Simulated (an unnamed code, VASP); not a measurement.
# AlRu: VASP beside the unnamed code, part 2 of 2

Aim: how closely do two programs agree when they are given the same cell, functional and k mesh? The cell is taken from a series of runs on this material, whose earlier steps may have relaxed, scaled, displaced or heated it; both programs get it as it stands.

VASP 6.6.1 and the unnamed code.

So far: The structure; the unnamed code: zone-centre phonons, PBEsol.

## Step 3: VASP: zone-centre phonons, PBEsol

Level of this step: PBEsol; plane waves and PAW (Al, Ru_pv) (VASP).

The same cell, functional, mesh and smearing now go to VASP, with its own data sets.

Lines of VASP's logs that name or quote its potential files are left out.

Contents of INCAR:

```
SYSTEM = AlRu
PREC = Accurate
ENCUT = 500
EDIFF = 1E-08
NELM = 120
ISMEAR = 1
SIGMA = 0.2
LREAL = .FALSE.
ALGO = Normal
GGA = PS
NBANDS = 14
LASPH = .TRUE.
LORBIT = 11
LWAVE = .FALSE.
LCHARG = .FALSE.
ISIF = 2
IBRION = 8
GGA_COMPAT = .FALSE.
KPAR = 2
```

Contents of POSCAR:

```
AlRu
1.0
    3.0024018388      0.0331247383      0.0000000000
    0.0331247383      3.0024018388      0.0000000000
    0.0000000000      0.0000000000      2.9523648839
Al Ru
1 1
Direct
    0.0000000000      0.0000000000      0.0000000000
    0.5000000000      0.5000000000      0.5000000000
```

Contents of KPOINTS:

```
Automatic mesh
0
Gamma
16 16 16
0 0 0
```

The projector-augmented-wave data sets are Al and Ru_pv (PBE family, release 64).

Started as:

```sh
> mpirun -np 2 vasp_std
```

Numbers of over 12 decimals in the logs are rounded to 6 here.

What it wrote:

```text
[banner, memory and clock lines left out]
running    2 mpi-ranks, on    1 nodes
 distrk:  each k-point on    1 cores,    2 groups
 distr:  one band on    1 cores,    1 groups

 POSCAR found type information on POSCAR AlRu
 POSCAR found :  2 types and       2 ions
|                                                                             |
|               ----> ADVICE to this user running VASP <----                  |
|                                                                             |
|     You enforced a specific xc type in the INCAR file but a different       |
|     [... a line on the potential file left out ...]
|     I HOPE YOU KNOW WHAT YOU ARE DOING!                                     |
|                                                                             |

 LDA part: xc-table for (Slater+PW92), standard interpolation
 POSCAR, INCAR and KPOINTS ok, starting setup
 FFT: planning ... GRIDC
 FFT: planning ... GRID_SOFT
 FFT: planning ... GRID
 WAVECAR not read
 entering main loop
       N       E                     dE             d eps       ncg     rms          rms(c)
DAV:   1     0.110553415114E+03    0.11055E+03   -0.92131E+03 18964   0.109E+03
DAV:   2    -0.144569739635E+02   -0.12501E+03   -0.11942E+03 20532   0.313E+02
DAV:   3    -0.162879656877E+02   -0.18310E+01   -0.18204E+01 22614   0.402E+01
DAV:   4    -0.163031433482E+02   -0.15178E-01   -0.15174E-01 23226   0.369E+00
DAV:   5    -0.163034188468E+02   -0.27550E-03   -0.27549E-03 23602   0.431E-01    0.134E+01
DAV:   6    -0.156103121053E+02    0.69311E+00   -0.30818E+00 19062   0.201E+01    0.243E+00
DAV:   7    -0.155276745015E+02    0.82638E-01   -0.24915E-01 19674   0.589E+00    0.212E+00
DAV:   8    -0.155085770882E+02    0.19097E-01   -0.22008E-02 23562   0.122E+00    0.213E-01
DAV:   9    -0.155083327408E+02    0.24435E-03   -0.72122E-04 22916   0.183E-01    0.140E-01
DAV:  10    -0.155083212582E+02    0.11483E-04   -0.39269E-05 23628   0.724E-02    0.147E-02
DAV:  11    -0.155083193445E+02    0.19137E-05   -0.49242E-06 23742   0.266E-02    0.745E-03
DAV:  12    -0.155083190447E+02    0.29977E-06   -0.13952E-07 23194   0.396E-03    0.122E-03
DAV:  13    -0.155083189538E+02    0.90967E-07   -0.52595E-09 17348   0.819E-04    0.315E-04
DAV:  14    -0.155083189376E+02    0.16179E-07   -0.62182E-10 16596   0.237E-04    0.379E-05
DAV:  15    -0.155083189388E+02   -0.12383E-08   -0.12245E-10 15420   0.994E-05
   1 F= -.15508319E+02 E0= -.15507876E+02  d E =-.132855E-02
 Linear response reoptimize wavefunctions to high precision
DAV:   1    -0.155083189386E+02    0.27330E-09   -0.35067E-11 16890   0.509E-05
DAV:   2    -0.155083189386E+02   -0.22737E-11   -0.11026E-11 14712   0.218E-05
 Linear response DOF=           4
 Linear response progress:
  Degree of freedom:   1/  4
       N       E                     dE             d eps       ncg     rms          rms(c)
RMM:   1    -0.669532564780E-02   -0.66953E-02    0.44780E-03 61629   0.111E+00
RMM:   2    -0.620596243188E-02    0.48936E-03   -0.44131E-04 49714   0.151E-01    0.615E-02
RMM:   3    -0.615341409250E-02    0.52548E-04   -0.17170E-04 48332   0.803E-02    0.292E-02
RMM:   4    -0.622366377319E-02   -0.70250E-04   -0.84954E-05 51647   0.535E-02    0.731E-03
RMM:   5    -0.622835714355E-02   -0.46934E-05   -0.27265E-06 50054   0.154E-02    0.190E-03
RMM:   6    -0.623152558744E-02   -0.31684E-05   -0.23305E-07 56628   0.411E-03    0.881E-04
RMM:   7    -0.623024609555E-02    0.12795E-05   -0.23376E-08 53426   0.118E-03    0.126E-04
RMM:   8    -0.623055369688E-02   -0.30760E-06   -0.41900E-09 56676   0.332E-04    0.813E-05
RMM:   9    -0.623064211630E-02   -0.88419E-07   -0.58634E-10 59618   0.106E-04    0.375E-05
RMM:  10    -0.623065334101E-02   -0.11225E-07   -0.19608E-10 59457   0.350E-05    0.308E-06
RMM:  11    -0.623065599626E-02   -0.26552E-08   -0.20903E-10 59860   0.209E-05    0.270E-06
 first order change of Fermi-energy   0.15745E-03
 force on displaced ion       1 direction 1 :  -7.936   0.773   0.000
 Linear response progress:
  Degree of freedom:   2/  4
       N       E                     dE             d eps       ncg     rms          rms(c)
RMM:   1    -0.636897145301E-02   -0.63690E-02    0.30342E-03 34591   0.106E+00
RMM:   2    -0.590108561249E-02    0.46789E-03   -0.39342E-04 27719   0.143E-01    0.587E-02
RMM:   3    -0.586138458307E-02    0.39701E-04   -0.14392E-04 27060   0.740E-02    0.285E-02
RMM:   4    -0.592916385743E-02   -0.67779E-04   -0.75057E-05 28950   0.506E-02    0.696E-03
RMM:   5    -0.593426987545E-02   -0.51060E-05   -0.22700E-06 28038   0.140E-02    0.171E-03
RMM:   6    -0.593668341288E-02   -0.24135E-05   -0.16460E-07 31764   0.360E-03    0.778E-04
RMM:   7    -0.593565629502E-02    0.10271E-05   -0.15217E-08 29835   0.104E-03    0.110E-04
RMM:   8    -0.593590079045E-02   -0.24450E-06   -0.34396E-09 31596   0.291E-04    0.670E-05
RMM:   9    -0.593599888132E-02   -0.98091E-07   -0.56344E-09 32658   0.930E-05    0.303E-05
RMM:  10    -0.593600785834E-02   -0.89770E-08    0.17402E-12 33411   0.328E-05    0.229E-06
 first order change of Fermi-energy  -0.21365E-03
 force on displaced ion       1 direction 3 :   0.000   0.000  -7.767
 Linear response progress:
  Degree of freedom:   3/  4
       N       E                     dE             d eps       ncg     rms          rms(c)
RMM:   1    -0.543689576216E+00   -0.54369E+00    0.37535E+00 33950   0.644E+01
RMM:   2    -0.652488923006E+00   -0.10880E+00   -0.11971E-01 48576   0.308E+00    0.163E-01
RMM:   3    -0.652580040277E+00   -0.91117E-04   -0.20568E-03 57646   0.357E-01    0.920E-02
RMM:   4    -0.651952769033E+00    0.62727E-03   -0.24117E-04 58454   0.148E-01    0.221E-02
RMM:   5    -0.651869625672E+00    0.83143E-04   -0.20680E-05 62382   0.383E-02    0.102E-02
RMM:   6    -0.651804219898E+00    0.65406E-04   -0.23386E-06 64013   0.121E-02    0.114E-03
RMM:   7    -0.651802904463E+00    0.13154E-05   -0.29094E-07 64180   0.284E-03    0.367E-04
RMM:   8    -0.651803650999E+00   -0.74654E-06   -0.21949E-07 64839   0.123E-03    0.114E-04
RMM:   9    -0.651804684342E+00   -0.10333E-05   -0.30829E-07 69767   0.538E-04    0.648E-05
RMM:  10    -0.651805671489E+00   -0.98715E-06   -0.21081E-07 68241   0.321E-04    0.122E-05
RMM:  11    -0.651805617070E+00    0.54419E-07   -0.14332E-07 70990   0.210E-04    0.521E-06
RMM:  12    -0.651805574162E+00    0.42908E-07   -0.98049E-08 66995   0.165E-04    0.309E-06
RMM:  13    -0.651805550791E+00    0.23371E-07   -0.76255E-08 67887   0.134E-04    0.101E-06
RMM:  14    -0.651805560606E+00   -0.98158E-08   -0.55239E-08 69129   0.116E-04    0.932E-07
 first order change of Fermi-energy  -0.41977E-03
 force on displaced ion       2 direction 1 :  -7.938   0.771   0.000
 Linear response progress:
  Degree of freedom:   4/  4
       N       E                     dE             d eps       ncg     rms          rms(c)
RMM:   1    -0.541878144923E+00   -0.54188E+00    0.36819E+00 19285   0.641E+01
RMM:   2    -0.649187802213E+00   -0.10731E+00   -0.11764E-01 27426   0.303E+00    0.158E-01
RMM:   3    -0.649207125704E+00   -0.19323E-04   -0.20689E-03 32207   0.351E-01    0.891E-02
RMM:   4    -0.648520689068E+00    0.68644E-03   -0.23421E-04 32515   0.145E-01    0.222E-02
RMM:   5    -0.648435980155E+00    0.84709E-04   -0.19568E-05 34298   0.369E-02    0.931E-03
RMM:   6    -0.648379852993E+00    0.56127E-04   -0.22888E-06 35716   0.115E-02    0.132E-03
RMM:   7    -0.648378224994E+00    0.16280E-05   -0.55404E-07 35386   0.273E-03    0.410E-04
RMM:   8    -0.648378323803E+00   -0.98809E-07   -0.18189E-07 36056   0.109E-03    0.198E-04
RMM:   9    -0.648379273822E+00   -0.95002E-06   -0.16464E-07 36912   0.575E-04    0.763E-05
RMM:  10    -0.648380568984E+00   -0.12952E-05   -0.89220E-08 38060   0.331E-04    0.129E-05
RMM:  11    -0.648380469277E+00    0.99708E-07   -0.59901E-08 38372   0.204E-04    0.490E-06
RMM:  12    -0.648380438556E+00    0.30720E-07   -0.32670E-08 37907   0.156E-04    0.206E-06
RMM:  13    -0.648380417912E+00    0.20644E-07   -0.33558E-08 39573   0.127E-04    0.965E-07
RMM:  14    -0.648380427637E+00   -0.97250E-08   -0.24053E-08 35949   0.113E-04    0.670E-07
 first order change of Fermi-energy   0.21672E-02
 force on displaced ion       2 direction 3 :  -0.000   0.000  -7.758
 Linear response finished
```

From OUTCAR (step 3):

```text
ion  position               nearest neighbor table
   1  0.000  0.000  0.000-   2 2.57   2 2.57   2 2.57   2 2.57   2 2.61   2 2.61   2 2.61   2 2.61

  LATTYP: Found a base centered orthorhombic cell.
 ALAT       =     4.1991919460
 B/A-ratio  =     1.0223116517
 C/A-ratio  =     0.7030792881

 Subroutine GETGRP returns: Found  8 space group operations
 (whereof  8 operations were pure point group operations)

The static configuration has the point symmetry D_2h.

 Found    657 irreducible k-points:

   k-points           NKPTS =    657   k-points in BZ     NKDIM =    657   number of bands    NBANDS=     14

   dimension x,y,z NGX =    24 NGY =   24 NGZ =   24
   dimension x,y,z NGXF=    48 NGYF=   48 NGZF=   48

   ENCUT  =  500.0 eV  36.75 Ry    6.06 a.u.   5.47  5.47  5.38*2*pi/ulx,y,z

   NELECT =      17.0000    total number of electrons

 k-points in reciprocal lattice and weights: Automatic mesh
   0.00000000  0.00000000  0.00000000       0.000
   0.06250000 -0.00000000  0.00000000       0.001
   0.12500000 -0.00000000  0.00000000       0.001
   0.18750000  0.00000000  0.00000000       0.001
   0.25000000 -0.00000000  0.00000000       0.001
   0.31250000  0.00000000  0.00000000       0.001
   0.37500000  0.00000000  0.00000000       0.001
   0.43750000 -0.00000000  0.00000000       0.001
   0.50000000 -0.00000000  0.00000000       0.000
[...]
-0.43750000  0.43750000  0.50000000       0.000
   0.50000000  0.50000000  0.50000000       0.000

 average (electrostatic) potential at core
       1 -68.1981       2 -67.9420

  Total       -0.4691416     -0.4691416      0.0166972     -0.4858532      0.0000000      0.0000000
  in kB      -28.2461786    -28.2461786      1.0053077    -29.2523573      0.0000000      0.0000000
  external PRESSURE =     -18.4956831 kB  Pullay stress =       0.0000000 kB

  energy-cutoff  :      500.00
  volume of cell :       26.61
      direct lattice vectors                 reciprocal lattice vectors
     3.002401839  0.033124738  0.000000000     0.333107222 -0.003675088  0.000000000
     0.033124738  3.002401839  0.000000000    -0.003675088  0.333107222  0.000000000
     0.000000000  0.000000000  2.952364884     0.000000000  0.000000000  0.338711521

 POSITION                                       TOTAL-FORCE (eV/Angst)
 -----------------------------------------------------------------------------------
      0.00000      0.00000      0.00000         0.000000      0.000000      0.000000
      1.51776      1.51776      1.47618        -0.000000      0.000000      0.000000
 -----------------------------------------------------------------------------------
    total drift:                                0.000000     -0.000000     -0.000000

 Eigenvectors and eigenvalues of the dynamical matrix
 ----------------------------------------------------

   1 f  =    9.997424 THz    62.815668 2PiTHz  333.478170 cm-1    41.346005 meV
             X         Y         Z           dx          dy          dz
      0.000000  0.000000  0.000000     0.628203   -0.628203    0.000000
      1.517763  1.517763  1.476182    -0.324594    0.324594    0.000000

   2 f  =    9.440106 THz    59.313933 2PiTHz  314.888027 cm-1    39.041122 meV
             X         Y         Z           dx          dy          dz
      0.000000  0.000000  0.000000     0.000000    0.000000    0.888524
      1.517763  1.517763  1.476182     0.000000    0.000000   -0.458830

   3 f  =    9.066834 THz    56.968599 2PiTHz  302.437035 cm-1    37.497396 meV
             X         Y         Z           dx          dy          dz
      0.000000  0.000000  0.000000    -0.628163   -0.628163    0.000000
      1.517763  1.517763  1.476182     0.324671    0.324671    0.000000

   4 f/i=    0.000221 THz     0.001386 2PiTHz    0.007360 cm-1     0.000912 meV
             X         Y         Z           dx          dy          dz
      0.000000  0.000000  0.000000     0.324594   -0.324594    0.000000
      1.517763  1.517763  1.476182     0.628203   -0.628203    0.000000

   5 f/i=    0.001299 THz     0.008161 2PiTHz    0.043328 cm-1     0.005372 meV
             X         Y         Z           dx          dy          dz
      0.000000  0.000000  0.000000     0.324671    0.324671    0.000000
      1.517763  1.517763  1.476182     0.628163    0.628163    0.000000

   6 f/i=    0.002090 THz     0.013134 2PiTHz    0.069726 cm-1     0.008645 meV
             X         Y         Z           dx          dy          dz
      0.000000  0.000000  0.000000     0.000000    0.000000   -0.458830
      1.517763  1.517763  1.476182     0.000000    0.000000   -0.888524

 ELASTIC MODULI CONTR FROM IONIC RELAXATION (kBar)
 Direction    XX          YY          ZZ          XY          YZ          ZX
 --------------------------------------------------------------------------------
 XX           0.0000      0.0000      0.0000      0.0000      0.0000      0.0000
 YY           0.0000      0.0000      0.0000      0.0000      0.0000      0.0000
 ZZ           0.0000      0.0000      0.0000      0.0000      0.0000      0.0000
 XY           0.0000      0.0000      0.0000      0.0000      0.0000      0.0000
 YZ           0.0000      0.0000      0.0000      0.0000      0.0000      0.0000
 ZX           0.0000      0.0000      0.0000      0.0000      0.0000      0.0000
 --------------------------------------------------------------------------------
```

## Step 4: Side by side

Known differences besides the potentials themselves: the data sets hold 19 valence electrons in the unnamed code (on its PAW soft_1 files) and 17 in VASP; the cutoff is 420 eV in the unnamed code and 500 eV in VASP; the unnamed code makes its cores anew for this functional, VASP keeps those of its PBE data sets. Total energies have different zeros and are not compared.

The two programs side by side:

```
             quantity  unnamed  VASP  difference
optical mode 1 (cm⁻¹)   300.9  302.4     -0.50 %
optical mode 2 (cm⁻¹)   313.4  314.9     -0.49 %
optical mode 3 (cm⁻¹)   331.7  333.5     -0.53 %
```

Modes are paired by rising frequency, not by their patterns, so a pair may set unlike modes beside each other; they are those without the splitting of longitudinal modes.

## Step 5: What came out

```
r.m.s. difference of the optical zone-centre modes, each program's sorted by frequency (zone-centre phonons, PBEsol) : 1.6 cm⁻¹
difference in optical mode 3 (zone-centre phonons, PBEsol)                                                           : -0.5 %
```

**Reading.** The r.m.s. difference of the optical zone-centre modes, each program's sorted by frequency is 1.6 cm⁻¹ (zone-centre phonons, PBEsol). The data sets hold unlike numbers of valence electrons (19 in the unnamed code and 17 in VASP), so part of the differences may come from the potentials. Among the rows given in per cent, the largest difference of the zone-centre phonons, PBEsol pair is in optical mode 3, -0.5 %. Such differences can come from data sets, numerical settings and the points named under the comparisons, not from the functional's error against experiment.

[Lines on the potential files, build, host, timing and source positions are cut from VASP's logs without a mark.]

[Logs are printed without paths, hosts, clocks, repeated set-up lines and the standing remarks that a program may print on its own settings, such as how far it seeks lower states.]

[Hosts, paths, dates, database ids (printed as entryN), source tags and the programs' standing remarks are cut or masked in the printed files.]

[VASP runs that did not converge can be left out without a line of their own.]
